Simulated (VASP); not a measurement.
Write the native input for VASP 6.6.1 that does the following.

| Item | Value |
| --- | --- |
| Task | md scan |
| Functional | PBE |
| Potentials or basis | VASP PAW PBE potentials, release 64 (Ba_sv, Te) |
| Cutoff | 260 eV |
| k mesh | 6 × 6 × 6 |
| Occupations | gaussian, width 0.03 eV |
| Spin | no spin polarisation |
| Mode name | optical mode at Gamma along [111] |
| Step ang | 0.02 |
| Start ang | -0.08 |
| Mode mass amu | 66.1425 |
| Ladder | scan |
| Ladder role | point |
| Ladder axis | k_mesh |
| Ladder value | 6 × 6 × 6 |
| Further INCAR settings | ALGO = Normal; EDIFF = 1e-07; ISYM = 0; IBRION = 0; POTIM = 1; NSW = 9 |

The structure of BaTe lies in POSCAR:

```
BaTe
1.0
    0.0000000000      3.4100000000      3.4100000000
    3.4100000000      0.0000000000      3.4100000000
    3.4100000000      3.4100000000      0.0000000000
Ba Te
1 1
Direct
   -0.0032618909     -0.0032618909     -0.0032618909
    0.5035105462      0.5035105462      0.5035105462

    0.0055615241   0.0055615241   0.0055615241
   -0.0059854813  -0.0059854813  -0.0059854813
```

One way to write it, as run:

INCAR

```
SYSTEM = BaTe
  GGA = PE
  PREC = Accurate
  ENCUT = 260
  EDIFF = 1E-7
  ALGO = Normal
  LREAL = .FALSE.
  LASPH = .TRUE.
  ISMEAR = 0
  SIGMA = 0.03
  ISYM = 0
  LWAVE = .FALSE.
  LCHARG = .FALSE.
  IBRION = 0
  SMASS = -2
  POTIM = 1
  NSW = 9
  NELMIN = 4
  KPAR = 2
```

KPOINTS

```
Automatic mesh
0
Gamma
  6 6 6
  0 0 0
```

Potentials or basis: VASP PAW PBE potentials, release 64 (Ba_sv, Te).

The run is started by

```console
$ cat potpaw_PBE.64/Ba_sv/POTCAR potpaw_PBE.64/Te/POTCAR > POTCAR
$ mpirun -np 2 vasp_std > vasp.out
```

Run time: 84 s on 2 MPI ranks on AMD EPYC 7R43 64-Core Processor (Zen 3), with other jobs on the host, peak memory 0.19 GiB a rank.
